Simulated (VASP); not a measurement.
# CaIr2 (Fd-3m) in VASP: notebook

One crystal, CaIr2, is run at these levels: PBEsol; tasks: single point.

Program: VASP 6.6.1. These are calculated values, not measurements. Logs are shortened: lines on timing, memory, paths and dates and some standing lists are left out, and cuts for length are marked.

## Step 1: The crystal as given

The structure is cubic, space group Fd-3m (No. 227). Conventional cell: a = 7.542 Å, b = 7.542 Å, c = 7.542 Å, α = 90.00°, β = 90.00°, γ = 90.00°. Ca (site symmetry -43m) has 12 Ir at 3.13 Å and 4 Ca at 3.27 Å as nearest neighbours. Ir (site symmetry -3m) is surrounded by 6 Ir at 2.67 Å.

The cell comes from a database or a generator and needn't be the stable form of this composition.

## Step 2: Single point, PBEsol

INCAR reads:

```
SYSTEM = CaIr2
ALGO     = Normal         ! electronic algorithm
EDIFF    = 1E-6           ! SCF threshold, eV
ENCUT    = 520            ! plane-wave cutoff, eV
GGA      = PS             ! functional
ISIF     = 2              ! what is computed and relaxed
ISMEAR   = 0              ! smearing method
LASPH    = .True.         ! aspherical terms in the spheres
LCHARG   = .True.         ! write CHGCAR
LELF     = .True.         ! ELF
LREAL    = .False.        ! projectors in reciprocal space
LVHAR    = .True.       
LWAVE    = .False.        ! write WAVECAR
NBANDS   = 37             ! bands
NELM     = 100            ! most SCF steps
PREC     = Accurate       ! precision mode
SIGMA    = 0.1            ! smearing width, eV
```

KPOINTS reads:

```
k-points
0
Gamma
  5 5 5
  0 0 0
```

POSCAR reads:

```
CaIr2
1.0
    0.0000000000      3.7711580000      3.7711580000
    3.7711580000      0.0000000000      3.7711580000
    3.7711580000      3.7711580000      0.0000000000
Ca Ir
2 4
Direct
    0.2500000000      0.2500000000      0.2500000000
    0.0000000000      0.0000000000      0.0000000000
    0.6250000000      0.6250000000      0.6250000000
    0.1250000000      0.6250000000      0.6250000000
    0.6250000000      0.1250000000      0.6250000000
    0.6250000000      0.6250000000      0.1250000000
```

Potentials or basis: VASP PAW PBE potentials, release 64 (Ca_sv, Ir).

Command:

```
cat potpaw_PBE.64/Ca_sv/POTCAR potpaw_PBE.64/Ir/POTCAR > POTCAR
mpirun -np 1 vasp_std > vasp.out
```

OUTCAR:

```text
SYSTEM = CaIr2
   EDIFF = 1E-6
   ENCUT = 520
   GGA = PS
   ISIF = 2
   ISMEAR = 0
   LASPH = .True.
   LREAL = .False.
   NELM = 100
   PREC = Accurate

 ion  position               nearest neighbor table
   1  0.250  0.250  0.250-   4 3.13   5 3.13   6 3.13   3 3.13   4 3.13   5 3.13   3 3.13   4 3.13
                             6 3.13   3 3.13   5 3.13   6 3.13
   2  0.000  0.000  0.000-   3 3.13   5 3.13   6 3.13   3 3.13   4 3.13   6 3.13   3 3.13   4 3.13
                             5 3.13   4 3.13   5 3.13   6 3.13
   3  0.625  0.625  0.625-   4 2.67   5 2.67   6 2.67   6 2.67   5 2.67   4 2.67   2 3.13   1 3.13
                             2 3.13   1 3.13   2 3.13   1 3.13
   4  0.125  0.625  0.625-   3 2.67   6 2.67   5 2.67   3 2.67   5 2.67   6 2.67   1 3.13   2 3.13
                             1 3.13   2 3.13   1 3.13   2 3.13
   5  0.625  0.125  0.625-   3 2.67   6 2.67   3 2.67   4 2.67   6 2.67   4 2.67   1 3.13   1 3.13
                             2 3.13   1 3.13   2 3.13   2 3.13
   6  0.625  0.625  0.125-   3 2.67   3 2.67   4 2.67   5 2.67   5 2.67   4 2.67   1 3.13   2 3.13
                             2 3.13   1 3.13   2 3.13   1 3.13

  LATTYP: Found a face centered cubic cell.
 ALAT       =     7.5423160000

  Lattice vectors:

 A1 = (   0.0000000000,   3.7711580000,   3.7711580000)
 A2 = (   3.7711580000,   0.0000000000,   3.7711580000)
 A3 = (   3.7711580000,   3.7711580000,   0.0000000000)

Analysis of symmetry for initial positions (statically):
=====================================================================
 Subroutine PRICEL returns:
 Original cell was already a primitive cell.

 Routine SETGRP: Setting up the symmetry group for a
 face centered cubic supercell.

 Subroutine GETGRP returns: Found 48 space group operations
 (whereof 24 operations were pure point group operations)
 out of a pool of 48 trial point group operations.

The static configuration has the point symmetry T_d .
 The point group associated with its full space group is O_h .

Analysis of symmetry for dynamics (positions and initial velocities):
=====================================================================
 Subroutine PRICEL returns:
 Original cell was already a primitive cell.

 Routine SETGRP: Setting up the symmetry group for a
 face centered cubic supercell.

 Subroutine GETGRP returns: Found 48 space group operations
 (whereof 24 operations were pure point group operations)
 out of a pool of 48 trial point group operations.

The dynamic configuration has the point symmetry T_d .
 The point group associated with its full space group is O_h .

 Subroutine INISYM returns: Found 48 space group operations
 (whereof 24 operations are pure point group operations),
 and found     1 'primitive' translations

----------------------------------------------------------------------------------------

                                     Primitive cell

  volume of cell :     107.2640

  direct lattice vectors                    reciprocal lattice vectors
     0.000000000  3.771158000  3.771158000    -0.132585270  0.132585270  0.132585270
     3.771158000  0.000000000  3.771158000     0.132585270 -0.132585270  0.132585270
     3.771158000  3.771158000  0.000000000     0.132585270  0.132585270 -0.132585270

  length of vectors
     5.333222789  5.333222789  5.333222789     0.229644423  0.229644423  0.229644423

  position of ions in fractional coordinates (direct lattice)
     0.250000000  0.250000000  0.250000000
     0.000000000  0.000000000  0.000000000
     0.625000000  0.625000000  0.625000000
     0.125000000  0.625000000  0.625000000
     0.625000000  0.125000000  0.625000000
     0.625000000  0.625000000  0.125000000

  ion indices of the primitive-cell ions
   primitive index   ion index
                 1           1
                 2           2
                 3           3
                 4           4
                 5           5
                 6           6

----------------------------------------------------------------------------------------

 KPOINTS: k-points

Automatic generation of k-mesh.
 Grid dimensions read from file:
 generate k-points for:    5    5    5

 Generating k-lattice:

  Cartesian coordinates                     Fractional coordinates (reciprocal lattice)
    -0.026517054  0.026517054  0.026517054     0.200000000  0.000000000  0.000000000
     0.026517054 -0.026517054  0.026517054     0.000000000  0.200000000  0.000000000
     0.026517054  0.026517054 -0.026517054     0.000000000  0.000000000  0.200000000

  Length of vectors
     0.045928885  0.045928885  0.045928885

  Shift w.r.t. Gamma in fractional coordinates (k-lattice)
     0.000000000  0.000000000  0.000000000

 Subroutine IBZKPT returns following result:
 ===========================================

 Found     10 irreducible k-points:

 Following reciprocal coordinates:
            Coordinates               Weight
  0.000000  0.000000  0.000000      1.000000
  0.200000  0.000000  0.000000      8.000000
  0.400000  0.000000  0.000000      8.000000
  0.200000  0.200000  0.000000      6.000000
  0.400000  0.200000  0.000000     24.000000
 -0.400000  0.200000  0.000000     24.000000
 -0.200000  0.200000  0.000000     12.000000
  0.400000  0.400000  0.000000      6.000000
 -0.400000  0.400000  0.000000     12.000000
 -0.400000  0.400000  0.200000     24.000000
   k-points           NKPTS =     10   k-points in BZ     NKDIM =     10   number of bands    NBANDS=     37
   number of dos      NEDOS =    301   number of ions     NIONS =      6
   total plane-waves  NPLWV =  64000
   dimension x,y,z NGX =    40 NGY =   40 NGZ =   40
   dimension x,y,z NGXF=    80 NGYF=   80 NGZF=   80
   ions per type =               2   4
   NGX,Y,Z   is equivalent  to a cutoff of  12.47, 12.47, 12.47 a.u.
   NGXF,Y,Z  is equivalent  to a cutoff of  24.94, 24.94, 24.94 a.u.
 SYSTEM =  CaIr2
   PREC   = accura    normal or accurate (medium, high low for compatibility)
   ISTART =      0    job   : 0-new  1-cont  2-samecut
   ICHARG =      2    charge: 1-file 2-atom 10-const
   ISPIN  =      1    spin polarized calculation?
   LNONCOLLINEAR =      F non collinear calculations
   LSORBIT =      F    spin-orbit coupling
   LASPH  =      T    aspherical Exc in radial PAW
   ENCUT  =  520.0 eV  38.22 Ry    6.18 a.u.   9.92  9.92  9.92*2*pi/ulx,y,z
   NELM   =    100;   NELMIN=  2; NELMDL= -5     # of ELM steps
   EDIFF  = 0.1E-05   stopping-criterion for ELM
   LREAL  =      F    real-space projection
   EDIFFG = 0.1E-04   stopping-criterion for IOM
   NSW    =      0    number of steps for IOM
   IBRION =     -1    ionic relax: 0-MD 1-quasi-New 2-CG
   NFREE  =      0    steps in history (QN), initial steepest desc. (CG)
   ISIF   =      2    stress and relaxation
   ISYM   =      2    0-nonsym 1-usesym 2-fastsym
   POTIM  = 0.5000    time-step for ionic-motion
   TEBEG  =    0.0;   TEEND  =   0.0 temperature during run
   PSTRESS=    0.0 pullay stress
   NELECT =      56.0000    total number of electrons
   NUPDOWN=      -1.0000    fix difference up-down
   EMIN   =  10.00;   EMAX   =-10.00  energy-range for DOS
   EFERMI =   0.00;   METHOD = LEGACY
   ISMEAR =     0;   SIGMA  =   0.10  broadening in eV -4-tet -1-fermi 0-gaus
   EFERMI_NEDOS =   21; number of points for ismear=-14 and -15
   IALGO  =     38    algorithm
   IMIX   =      4    mixing-type and parameters
     AMIX     =   0.40;   BMIX     =  1.00
     AMIX_MAG =   1.60;   BMIX_MAG =  1.00
  volume/ion in A,a.u.               =      17.88       120.64
  Fermi-wavevector in a.u.,A,eV,Ry     =   1.318215  2.491064 23.642704  1.737690
  Thomas-Fermi vector in A             =   2.448200
   LORBIT       =      0    0 simple, 1 ext, 2 COOP (PROOUT), +10 PAW based schemes
   GGA     = PS    functional components
   LHFCALC =     F    Hartree Fock is set to
   AEXX    =    0.0000 exact exchange contribution
   IVDW    =     0    specifies the selected vdW correction
   LEPSILON=     F    determine dielectric tensor
   LRPA    =     F    only Hartree local field effects (RPA)
 non-spin polarized calculation
 Gauss-broadening in eV      SIGMA  =   0.10
  energy-cutoff  :      520.00
  volume of cell :      107.26
 maximum number of plane-waves:      2900
   NGX = 19   NGY = 19   NGZ = 19

 number of electron      56.0000003 magnetization

 Free energy of the ion-electron system (eV)
  ---------------------------------------------------
  ext. energy  EPLUGINS =         0.00000000
  ---------------------------------------------------
  free energy    TOTEN  =       -46.03979503 eV

  energy without entropy =      -46.00516939  energy(sigma->0) =      -46.02248221

 E-fermi :   6.3006     XC(G=0): -12.0648

 val. band max:        6.2244218060   @ k =  -0.4000   0.4000   0.0000
 cond. band min:       6.3199495204   @ k =   0.4000   0.0000   0.0000
 fundamental gap:      0.0955277144
 Fermi energy:         6.3005629445

 k-point     1 :       0.0000    0.0000    0.0000
  band No.  band energies     occupation
      1     -33.1966      2.00000
      2     -33.1004      2.00000
      3     -14.4615      2.00000
      4     -14.4615      2.00000
      5     -14.4615      2.00000
      6     -14.2224      2.00000
[... 29 lines left out ...]
     36      10.5643      0.00000
     37      10.5643      0.00000

 k-point     2 :       0.2000    0.0000    0.0000
  band No.  band energies     occupation
      1     -33.1896      2.00000
      2     -33.1071      2.00000
      3     -14.4685      2.00000
      4     -14.4685      2.00000
      5     -14.4587      2.00000
      6     -14.2319      2.00000
[... 29 lines left out ...]
     36      10.3379      0.00000
     37      10.3379      0.00000

 k-point     3 :       0.4000    0.0000    0.0000
  band No.  band energies     occupation
      1     -33.1749      2.00000
      2     -33.1214      2.00000
      3     -14.4787      2.00000
      4     -14.4787      2.00000
      5     -14.4726      2.00000
      6     -14.2274      2.00000
[... 29 lines left out ...]
     36      10.2346      0.00000
     37      10.2346      0.00000

 k-point     4 :       0.2000    0.2000    0.0000
  band No.  band energies     occupation
      1     -33.1871      2.00000
      2     -33.1096      2.00000
      3     -14.4797      2.00000
      4     -14.4797      2.00000
      5     -14.4338      2.00000
      6     -14.2555      2.00000
[... 29 lines left out ...]
     36      10.3145      0.00000
     37      10.3145      0.00000

 k-point     5 :       0.4000    0.2000    0.0000
  band No.  band energies     occupation
      1     -33.1736      2.00000
      2     -33.1227      2.00000
      3     -14.5039      2.00000
      4     -14.4914      2.00000
      5     -14.4160      2.00000
      6     -14.2746      2.00000
[... 29 lines left out ...]
     36      10.2515      0.00000
     37      10.2798      0.00000

 k-point     6 :      -0.4000    0.2000    0.0000
  band No.  band energies     occupation
      1     -33.1662      2.00000
      2     -33.1299      2.00000
      3     -14.5207      2.00000
      4     -14.4883      2.00000
      5     -14.4182      2.00000
      6     -14.2704      2.00000
[... 29 lines left out ...]
     36      10.2499      0.00000
     37      10.7917      0.00000

 k-point     7 :      -0.2000    0.2000    0.0000
  band No.  band energies     occupation
      1     -33.1794      2.00000
      2     -33.1171      2.00000
      3     -14.5017      2.00000
      4     -14.4745      2.00000
      5     -14.4338      2.00000
      6     -14.2559      2.00000
[... 29 lines left out ...]
     36      10.0153      0.00000
     37      10.1102      0.00000

 k-point     8 :       0.4000    0.4000    0.0000
  band No.  band energies     occupation
      1     -33.1627      2.00000
      2     -33.1334      2.00000
      3     -14.5074      2.00000
      4     -14.5074      2.00000
      5     -14.3775      2.00000
      6     -14.3186      2.00000
[... 29 lines left out ...]
     36      10.3757      0.00000
     37      10.5811      0.00000

 k-point     9 :      -0.4000    0.4000    0.0000
  band No.  band energies     occupation
      1     -33.1525      2.00000
      2     -33.1435      2.00000
      3     -14.5242      2.00000
      4     -14.5055      2.00000
      5     -14.3674      2.00000
      6     -14.3239      2.00000
[... 29 lines left out ...]
     36      10.7656      0.00000
     37      10.8011      0.00000

 k-point    10 :      -0.4000    0.4000    0.2000
  band No.  band energies     occupation
      1     -33.1598      2.00000
      2     -33.1362      2.00000
      3     -14.5225      2.00000
      4     -14.5052      2.00000
      5     -14.3795      2.00000
      6     -14.3083      2.00000
[... 29 lines left out ...]
     36      10.2161      0.00000
     37      11.0242      0.00000

------------------------ aborting loop because EDIFF is reached ----------------------------------------

  FORCE on cell =-STRESS in cart. coord.  units (eV):
  Direction    XX          YY          ZZ          XY          YZ          ZX
  --------------------------------------------------------------------------------------
  -------------------------------------------------------------------------------------
  Total       -2.4047860     -2.4047860     -2.4047860     -0.0000000      0.0000000      0.0000000
  in kB      -35.9197108    -35.9197108    -35.9197108     -0.0000000      0.0000000      0.0000000
  external PRESSURE =     -35.9197108 kB  Pullay stress =       0.0000000 kB

 VOLUME and BASIS-vectors are now :
 -----------------------------------------------------------------------------
  energy-cutoff  :      520.00
  volume of cell :      107.26
      direct lattice vectors                 reciprocal lattice vectors
     0.000000000  3.771158000  3.771158000    -0.132585270  0.132585270  0.132585270
     3.771158000  0.000000000  3.771158000     0.132585270 -0.132585270  0.132585270
     3.771158000  3.771158000  0.000000000     0.132585270  0.132585270 -0.132585270

 POSITION                                       TOTAL-FORCE (eV/Angst)
 -----------------------------------------------------------------------------------
      1.88558      1.88558      1.88558        -0.000000      0.000000      0.000000
      0.00000      0.00000      0.00000         0.000000     -0.000000      0.000000
      4.71395      4.71395      4.71395         0.000000      0.000000     -0.000000
      4.71395      2.82837      2.82837        -0.000000     -0.000000     -0.000000
      2.82837      4.71395      2.82837         0.000000      0.000000     -0.000000
      2.82837      2.82837      4.71395        -0.000000     -0.000000     -0.000000
 -----------------------------------------------------------------------------------
    total drift:                                0.000000      0.000000      0.000000

  FREE ENERGIE OF THE ION-ELECTRON SYSTEM (eV)
  ---------------------------------------------------
  free  energy   TOTEN  =       -46.0397950285 eV

  energy  without entropy=      -46.0051693853  energy(sigma->0) =      -46.02248221
```

It took 44 s on 1 thread of Intel Xeon Platinum 8259CL at 2.50GHz (Skylake/Cascade Lake), shared host; peak memory 0.25 GiB.

Results:

* Free energy: -46.0398 eV
* Pressure: -3.6 GPa
* Band gap on the k mesh: none (metal or under the smearing width)

Caveat: the PAW data sets were made with another functional, which shifts forces and pressure a little.

[end of part 1 of 2]
